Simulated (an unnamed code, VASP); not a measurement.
# Cross-check of Al32HO47 (H_O) between VASP and the unnamed code

One calculation is typed for both programs; each brings its own data sets and cutoff. How far apart do they land? The cell is taken from a series of runs on this material, whose earlier steps may have relaxed, scaled, displaced or heated it; both programs get it as it stands.

Main program and level: unnamed code; plane waves, with VASP 6.6.1 beside it; single point at PBEsol.

## Step 1: Set-up

The cell holds 80 atoms: 32 Al, 47 O and 1 H. Its edges and angles: a = 10.280 Å, b = 10.280 Å, c = 10.280 Å, α = 55.3°, β = 55.3°, γ = 55.3°. It derives from Al2O3 (Al2O3 (R-3c)). Nearest the centre at fractional (0.625, 0.278, 0.472): H80 at 0.05 Å, Al17 at 1.85 Å, Al2 at 1.85 Å, Al23 at 1.94 Å, Al24 at 1.98 Å, O40 at 2.51 Å, O79 at 2.55 Å, O65 at 2.61 Å. The cell carries charge +1.

## Step 2: unnamed code: relaxation, PBEsol

The unnamed code runs on its default PAW (the set named soft_2) files.

This run makes the geometry at which the two programs are then compared.

Input file input.yaml:

```yaml
crystal:
  lattice:
    - [4.77386743, 2.75619364, 8.67653806]
    - [-4.77386743, 2.75619364, 8.67653806]
    - [0.0, -5.51238729, 8.67653806]
  atoms:
    - { symbol: Al, position: [0.32396044, 0.32396044, 0.32396044] }
    - { symbol: Al, position: [0.42603956, 0.42603956, 0.42603956] }
    - { symbol: Al, position: [0.07396044, 0.07396044, 0.07396044] }
    - { symbol: Al, position: [0.17603956, 0.17603956, 0.17603956] }
    - { symbol: O, position: [0.22207012, 0.02792988, 0.375] }
    - { symbol: O, position: [0.47207012, 0.125, 0.27792988] }
    - { symbol: O, position: [0.02792988, 0.375, 0.22207012] }
    - { symbol: O, position: [0.375, 0.22207012, 0.02792988] }
    - { symbol: O, position: [0.125, 0.27792988, 0.47207012] }
    - { symbol: O, position: [0.27792988, 0.47207012, 0.125] }
    - { symbol: Al, position: [0.32396044, 0.32396044, 0.82396044] }
    - { symbol: Al, position: [0.42603956, 0.42603956, 0.92603956] }
    - { symbol: Al, position: [0.07396044, 0.07396044, 0.57396044] }
    - { symbol: Al, position: [0.17603956, 0.17603956, 0.67603956] }
    - { symbol: O, position: [0.22207012, 0.02792988, 0.875] }
    - { symbol: O, position: [0.47207012, 0.125, 0.77792988] }
    - { symbol: O, position: [0.02792988, 0.375, 0.72207012] }
    - { symbol: O, position: [0.375, 0.22207012, 0.52792988] }
    - { symbol: O, position: [0.125, 0.27792988, 0.97207012] }
    - { symbol: O, position: [0.27792988, 0.47207012, 0.625] }
    - { symbol: Al, position: [0.32396044, 0.82396044, 0.32396044] }
    - { symbol: Al, position: [0.42603956, 0.92603956, 0.42603956] }
    - { symbol: Al, position: [0.07396044, 0.57396044, 0.07396044] }
    - { symbol: Al, position: [0.17603956, 0.67603956, 0.17603956] }
    - { symbol: O, position: [0.22207012, 0.52792988, 0.375] }
    - { symbol: O, position: [0.47207012, 0.625, 0.27792988] }
    - { symbol: O, position: [0.02792988, 0.875, 0.22207012] }
    - { symbol: O, position: [0.375, 0.72207012, 0.02792988] }
    - { symbol: O, position: [0.125, 0.77792988, 0.47207012] }
    - { symbol: O, position: [0.27792988, 0.97207012, 0.125] }
    - { symbol: Al, position: [0.32396044, 0.82396044, 0.82396044] }
    - { symbol: Al, position: [0.42603956, 0.92603956, 0.92603956] }
    - { symbol: Al, position: [0.07396044, 0.57396044, 0.57396044] }
    - { symbol: Al, position: [0.17603956, 0.67603956, 0.67603956] }
    - { symbol: O, position: [0.22207012, 0.52792988, 0.875] }
    - { symbol: O, position: [0.47207012, 0.625, 0.77792988] }
    - { symbol: O, position: [0.02792988, 0.875, 0.72207012] }
    - { symbol: O, position: [0.375, 0.72207012, 0.52792988] }
    - { symbol: O, position: [0.125, 0.77792988, 0.97207012] }
    - { symbol: O, position: [0.27792988, 0.97207012, 0.625] }
    - { symbol: Al, position: [0.82396044, 0.32396044, 0.32396044] }
    - { symbol: Al, position: [0.92603956, 0.42603956, 0.42603956] }
    - { symbol: Al, position: [0.57396044, 0.07396044, 0.07396044] }
    - { symbol: Al, position: [0.67603956, 0.17603956, 0.17603956] }
    - { symbol: O, position: [0.72207012, 0.02792988, 0.375] }
    - { symbol: O, position: [0.97207012, 0.125, 0.27792988] }
    - { symbol: O, position: [0.52792988, 0.375, 0.22207012] }
    - { symbol: O, position: [0.875, 0.22207012, 0.02792988] }
    - { symbol: H, position: [0.625, 0.27792988, 0.47207012] }
    - { symbol: O, position: [0.77792988, 0.47207012, 0.125] }
    - { symbol: Al, position: [0.82396044, 0.32396044, 0.82396044] }
    - { symbol: Al, position: [0.92603956, 0.42603956, 0.92603956] }
    - { symbol: Al, position: [0.57396044, 0.07396044, 0.57396044] }
    - { symbol: Al, position: [0.67603956, 0.17603956, 0.67603956] }
    - { symbol: O, position: [0.72207012, 0.02792988, 0.875] }
    - { symbol: O, position: [0.97207012, 0.125, 0.77792988] }
    - { symbol: O, position: [0.52792988, 0.375, 0.72207012] }
    - { symbol: O, position: [0.875, 0.22207012, 0.52792988] }
    - { symbol: O, position: [0.625, 0.27792988, 0.97207012] }
    - { symbol: O, position: [0.77792988, 0.47207012, 0.625] }
    - { symbol: Al, position: [0.82396044, 0.82396044, 0.32396044] }
    - { symbol: Al, position: [0.92603956, 0.92603956, 0.42603956] }
    - { symbol: Al, position: [0.57396044, 0.57396044, 0.07396044] }
    - { symbol: Al, position: [0.67603956, 0.67603956, 0.17603956] }
    - { symbol: O, position: [0.72207012, 0.52792988, 0.375] }
    - { symbol: O, position: [0.97207012, 0.625, 0.27792988] }
    - { symbol: O, position: [0.52792988, 0.875, 0.22207012] }
    - { symbol: O, position: [0.875, 0.72207012, 0.02792988] }
    - { symbol: O, position: [0.625, 0.77792988, 0.47207012] }
    - { symbol: O, position: [0.77792988, 0.97207012, 0.125] }
    - { symbol: Al, position: [0.82396044, 0.82396044, 0.82396044] }
    - { symbol: Al, position: [0.92603956, 0.92603956, 0.92603956] }
    - { symbol: Al, position: [0.57396044, 0.57396044, 0.57396044] }
    - { symbol: Al, position: [0.67603956, 0.67603956, 0.67603956] }
    - { symbol: O, position: [0.72207012, 0.52792988, 0.875] }
    - { symbol: O, position: [0.97207012, 0.625, 0.77792988] }
    - { symbol: O, position: [0.52792988, 0.875, 0.72207012] }
    - { symbol: O, position: [0.875, 0.72207012, 0.52792988] }
    - { symbol: O, position: [0.625, 0.77792988, 0.97207012] }
    - { symbol: O, position: [0.77792988, 0.97207012, 0.625] }
  host:
    repeats: [2, 2, 2]
    atoms:
      - { symbol: Al, position: [0.64792089, 0.64792089, 0.64792089] }
      - { symbol: Al, position: [0.85207911, 0.85207911, 0.85207911] }
      # ... 8 more atoms of the perfect host
total_charge: 1
basis:
  ecutwfc: 420
  xc_grid: 2
hamiltonian:
  xc: pbesol
kpoints:
  mp_grid: { grid: [1, 1, 1], shift: [0.25, 0.25, 0.25] }
scf:
  occupations: { method: fixed }
  max_iter: 60
output:
  forces: true
  charged_corrections:
    epsilon: [3.3, 3.3, 3.26]
    static_epsilon: [9.72, 9.72, 11.81]
    defect_position: [0.625, 0.278073, 0.471927]
relax:
  f_tol: 0.02
  max_steps: 80
  random_displacement: { amplitude: 0.05, seed: 3379 }
checkpoint:
  write: "../qp1.relax.run"
  compress: false
  write_wavefunctions: true
  write_every: 100000
```

The run is started by

```sh
$ dft run input.yaml --threads 8 --pin off --max-ram 22609MiB --backend cpu --events-out ev --progress --plain --runs-dir out
```

Numbers of over 12 decimals in the logs are rounded to 6 here.

Output:

```text
Engine: dft, aarch64-unknown-linux-gnu
Pseudopotentials: kind: paw
Pseudopotential: Al, paw, valence charge 3, recommended cutoff 420 eV (normal), Al.paw
Pseudopotential: O, paw, valence charge 6, recommended cutoff 420 eV (normal), O.paw
Pseudopotential: H, paw, valence charge 1, recommended cutoff 420 eV (normal), H.paw
Functional definition: PBEsol
  exchange = pbesol_x
  correlation = pbesol_c
Crystal: 80 atoms, lattice volume = 684.980 Å³
Basis set: ecut = 420 eV, 13367 PW (Γ), exchange–correlation on 144×144×144 points (8 copies of the dense FFT grid, shifted against one another)
Bands: 269, of which v1, the nominal top of the filled ones, is band 189 counted from 1 (188 counted from 0)
Symmetry: 1 space group operations
k-points: 1
Non-local potential: Al, projectors of the file, l = 0: 2, l = 1: 2, l = 2: 1
Non-local potential: O, projectors of the file, l = 0: 2, l = 1: 2, l = 2: 1
Non-local potential: H, projectors of the file, l = 0: 2, l = 1: 1
PAW form: soft (Blöchl's): semilocal exchange-correlation on the pseudo side does not see the compensation charge
PAW frozen core: Al, regenerated for the run's functional, and the local potential with it (the file was generated under x = pbe(κ = 0.804, μ = 0.219515), c = pbe(β = 0.066725))
PAW frozen core: O, regenerated for the run's functional, and the local potential with it (the file was generated under x = pbe(κ = 0.804, μ = 0.219515), c = pbe(β = 0.066725))
PAW one-centre angular grid: Al, 110 points (default); XC on 64 Gauss nodes
PAW one-centre angular grid: O, 110 points (default); XC on 64 Gauss nodes
PAW one-centre angular grid: H, 110 points (default); XC on 64 Gauss nodes
Initial density: superposition of atomic densities (neutral atoms scaled as one to the charged cell's electrons: chi_scale 0, normalization atom), corrected by the library's trained network
Initial wavefunctions: pseudopotential atomic-orbital guess
Functional: x = pbesol(κ = 0.804, μ = 0.123457), c = pbesol(β = 0.046)
SCF iter   1: F=—  HF=-43290.468543 eV  |F-HF|=—  |Δ(HF+E_count)|=         —  Δρ=9.97e-3  dr2=7.79e-1  ethr=1.77e-3  ⟨swp⟩=4.0  Hψ=855  notcnv=0  defer=77
preconditioner: auto → Resta (q_TF=auto, 2.471 Å⁻¹)  ε∞=3.6  [insulator: Δε(μ)=5.286 eV  Ē_g=17.231 eV  n_scr=174 (ndim 8)  ℏωp=27.6 eV  f_vac=0.000  ε∞_Penn≈3.6]
SCF iter   2: F=—  HF=-43290.242759 eV  |F-HF|=—  |Δ(HF+E_count)|=   2.26e-1  Δρ=2.24e-3  dr2=1.14e-1  ethr=2.06e-4  ⟨swp⟩=2.0  Hψ=386  notcnv=0  defer=78
SCF iter   3: F=—  HF=-43290.212082 eV  |F-HF|=—  |Δ(HF+E_count)|=   3.07e-2  Δρ=1.20e-3  dr2=2.18e-2  ethr=3.00e-5  ⟨swp⟩=3.0  Hψ=339  notcnv=0  defer=78
SCF iter   4: F=—  HF=-43290.205049 eV  |F-HF|=—  |Δ(HF+E_count)|=   7.03e-3  Δρ=4.24e-4  dr2=8.67e-4  ethr=5.78e-6  ⟨swp⟩=3.0  Hψ=423  notcnv=0  defer=78
SCF iter   5: F=—  HF=-43290.205467 eV  |F-HF|=—  |Δ(HF+E_count)|=   4.19e-4  Δρ=2.70e-4  dr2=3.62e-4  ethr=2.29e-7  ⟨swp⟩=2.0  Hψ=384  notcnv=0  defer=78
SCF iter   6: F=-43290.205374 eV  HF=-43290.205373 eV  |F-HF|=1.17e-6  |Δ(HF+E_count)|=   9.48e-5  Δρ=3.21e-5  dr2=4.13e-6  ethr=2.65e-9  ⟨swp⟩=3.0  Hψ=1024  notcnv=0
SCF 1 converged in 6 iterations: F = -43290.205374 eV  dr2 = 4.13e-6
  greatest PAW one-centre occupation: 0.859 electrons in one spin orbital (limit 2), on the O atom at site 15 (counted from 0), in its partial waves of l = 0
relax step   1: F+E_penalty+E_count = -43290.20537375 eV  Δ(F+E_penalty+E_count) = +0.000e0 eV  max|allowed force component| = 2.555e0 eV/Å  Δτ_max = 0.0000 Å  (6 SCF iters, dr2 threshold 1.00e-5 eV, accepted)
Initial density: handed on by an earlier stage of this run
Initial wavefunctions: those handed on with the density
iter 1 solved again at ethr=7.25e-5 eV; its pass at ethr=3.10e-3 eV (dr2=2.74e-1 eV) is discarded
SCF iter   1: F=—  HF=-43292.327957 eV  |F-HF|=—  |Δ(HF+E_count)|=         —  Δρ=6.11e-3  dr2=2.73e-1  ethr=7.25e-5  ⟨swp⟩=1.0  Hψ=848  notcnv=0  defer=77
preconditioner: auto → Resta (q_TF=auto, 2.471 Å⁻¹)  ε∞=3.6  [insulator: Δε(μ)=5.657 eV  Ē_g=17.249 eV  n_scr=174 (ndim 8)  ℏωp=27.6 eV  f_vac=0.000  ε∞_Penn≈3.6]
SCF iter   2: F=—  HF=-43292.257959 eV  |F-HF|=—  |Δ(HF+E_count)|=   7.00e-2  Δρ=3.12e-3  dr2=7.52e-2  ethr=7.23e-5  ⟨swp⟩=3.0  Hψ=337  notcnv=0  defer=78
SCF iter   3: F=—  HF=-43292.236198 eV  |F-HF|=—  |Δ(HF+E_count)|=   2.18e-2  Δρ=1.31e-3  dr2=9.11e-3  ethr=1.99e-5  ⟨swp⟩=3.0  Hψ=399  notcnv=0  defer=78
SCF iter   4: F=—  HF=-43292.233861 eV  |F-HF|=—  |Δ(HF+E_count)|=   2.34e-3  Δρ=2.93e-4  dr2=5.65e-4  ethr=2.41e-6  ⟨swp⟩=2.0  Hψ=374  notcnv=0  defer=78
SCF iter   5: F=-43292.233748 eV  HF=-43292.233767 eV  |F-HF|=1.93e-5  |Δ(HF+E_count)|=   9.45e-5  Δρ=8.30e-5  dr2=3.76e-5  ethr=2.65e-8  ⟨swp⟩=2.0  Hψ=797  notcnv=0
SCF 2 converged in 5 iterations: F = -43292.233748 eV  dr2 = 3.76e-5
  greatest PAW one-centre occupation: 0.859 electrons in one spin orbital (limit 2), on the O atom at site 54 (counted from 0), in its partial waves of l = 0
[...]
--- Relaxed structure (5 steps of the walk, 5 accepted, 0 SCFs on fresh bases) ---
  F+E_penalty+E_count = -43293.09633965 eV   max|allowed force component| = 5.536e-3 eV/Å
  atoms:
    - { symbol: Al, position: [0.322819, 0.323785, 0.322143] }
    - { symbol: Al, position: [0.415229, 0.433780, 0.421841] }
    - { symbol: Al, position: [0.073567, 0.075356, 0.073095] }
    - { symbol: Al, position: [0.179376, 0.175851, 0.173853] }
    - { symbol: O, position: [0.221797, 0.029030, 0.374667] }
    - { symbol: O, position: [0.471720, 0.125442, 0.278490] }
    - { symbol: O, position: [0.031049, 0.375024, 0.221469] }
    - { symbol: O, position: [0.377379, 0.222131, 0.025143] }
    - { symbol: O, position: [0.124812, 0.277891, 0.472635] }
    - { symbol: O, position: [0.278006, 0.472710, 0.124314] }
    - { symbol: Al, position: [0.324032, 0.325763, 0.821504] }
    - { symbol: Al, position: [0.426160, 0.426070, 0.925964] }
    - { symbol: Al, position: [0.074112, 0.073996, 0.573896] }
    - { symbol: Al, position: [0.175515, 0.176632, 0.676526] }
    - { symbol: O, position: [0.223132, 0.028853, 0.874372] }
    - { symbol: O, position: [0.475971, 0.128490, 0.769943] }
    - { symbol: O, position: [0.027830, 0.375857, 0.721495] }
    - { symbol: O, position: [0.377659, 0.223425, 0.527101] }
    - { symbol: O, position: [0.125738, 0.278774, 0.971075] }
    - { symbol: O, position: [0.279127, 0.472858, 0.622541] }
    - { symbol: Al, position: [0.323374, 0.824966, 0.324422] }
    - { symbol: Al, position: [0.425696, 0.925967, 0.426767] }
    - { symbol: Al, position: [0.075077, 0.574889, 0.072426] }
    - { symbol: Al, position: [0.174557, 0.678101, 0.175636] }
    - { symbol: O, position: [0.218579, 0.529054, 0.375502] }
    - { symbol: O, position: [0.471797, 0.624917, 0.278386] }
    - { symbol: O, position: [0.026259, 0.877167, 0.222488] }
    - { symbol: O, position: [0.374085, 0.722357, 0.029054] }
    - { symbol: O, position: [0.123890, 0.779443, 0.471755] }
    - { symbol: O, position: [0.277787, 0.973511, 0.124632] }
    - { symbol: Al, position: [0.323606, 0.822916, 0.824422] }
    - { symbol: Al, position: [0.424797, 0.925898, 0.927560] }
    - { symbol: Al, position: [0.070247, 0.576667, 0.574675] }
    - { symbol: Al, position: [0.176058, 0.677426, 0.675169] }
    - { symbol: O, position: [0.223368, 0.528040, 0.873358] }
    - { symbol: O, position: [0.472137, 0.624035, 0.777535] }
    - { symbol: O, position: [0.026498, 0.876149, 0.721676] }
    - { symbol: O, position: [0.374746, 0.722744, 0.527696] }
    - { symbol: O, position: [0.124812, 0.778442, 0.972087] }
    - { symbol: O, position: [0.278205, 0.972886, 0.625140] }
    - { symbol: Al, position: [0.834400, 0.328685, 0.316744] }
    - { symbol: Al, position: [0.926809, 0.428381, 0.426740] }
    - { symbol: Al, position: [0.573516, 0.073843, 0.076739] }
    - { symbol: Al, position: [0.675925, 0.177459, 0.176051] }
[...]
- { symbol: H, position: [0.624823, 0.289742, 0.460742] }
[...]
- { symbol: Al, position: [0.823929, 0.323761, 0.824555] }
    - { symbol: Al, position: [0.926247, 0.426103, 0.925563] }
    - { symbol: Al, position: [0.570068, 0.064344, 0.580034] }
    - { symbol: Al, position: [0.679559, 0.170482, 0.686190] }
[...]
- { symbol: Al, position: [0.823466, 0.824558, 0.324462] }
    - { symbol: Al, position: [0.925596, 0.929024, 0.424764] }
    - { symbol: Al, position: [0.574158, 0.574934, 0.072856] }
    - { symbol: Al, position: [0.675465, 0.677671, 0.175592] }
[...]
- { symbol: O, position: [0.624951, 0.778407, 0.472092] }
    - { symbol: O, position: [0.777488, 0.972989, 0.126497] }
    - { symbol: Al, position: [0.824834, 0.822961, 0.824629] }
    - { symbol: Al, position: [0.926020, 0.926102, 0.927616] }
    - { symbol: Al, position: [0.573698, 0.574471, 0.573065] }
    - { symbol: Al, position: [0.676101, 0.673793, 0.676682] }
    - { symbol: O, position: [0.722054, 0.527897, 0.875273] }
    - { symbol: O, position: [0.971843, 0.625887, 0.777018] }
    - { symbol: O, position: [0.527096, 0.871132, 0.725313] }
    - { symbol: O, position: [0.872248, 0.725374, 0.528395] }
    - { symbol: O, position: [0.624813, 0.779149, 0.971379] }
    - { symbol: O, position: [0.773666, 0.980567, 0.622046] }
```

It took 27 s on 8 threads of Arm Neoverse V2, shared host; peak memory 1.4 GiB.

(Part 1 of 3 ends here.)

[Lines on the potential files, build, host, timing and source positions are cut from VASP's logs without a mark.]

[Logs are printed without paths, hosts, clocks, repeated set-up lines and the standing remarks that a program may print on its own settings, such as how far it seeks lower states.]

[Hosts, paths, dates, database ids (printed as entryN), source tags and the programs' standing remarks are cut or masked in the printed files.]
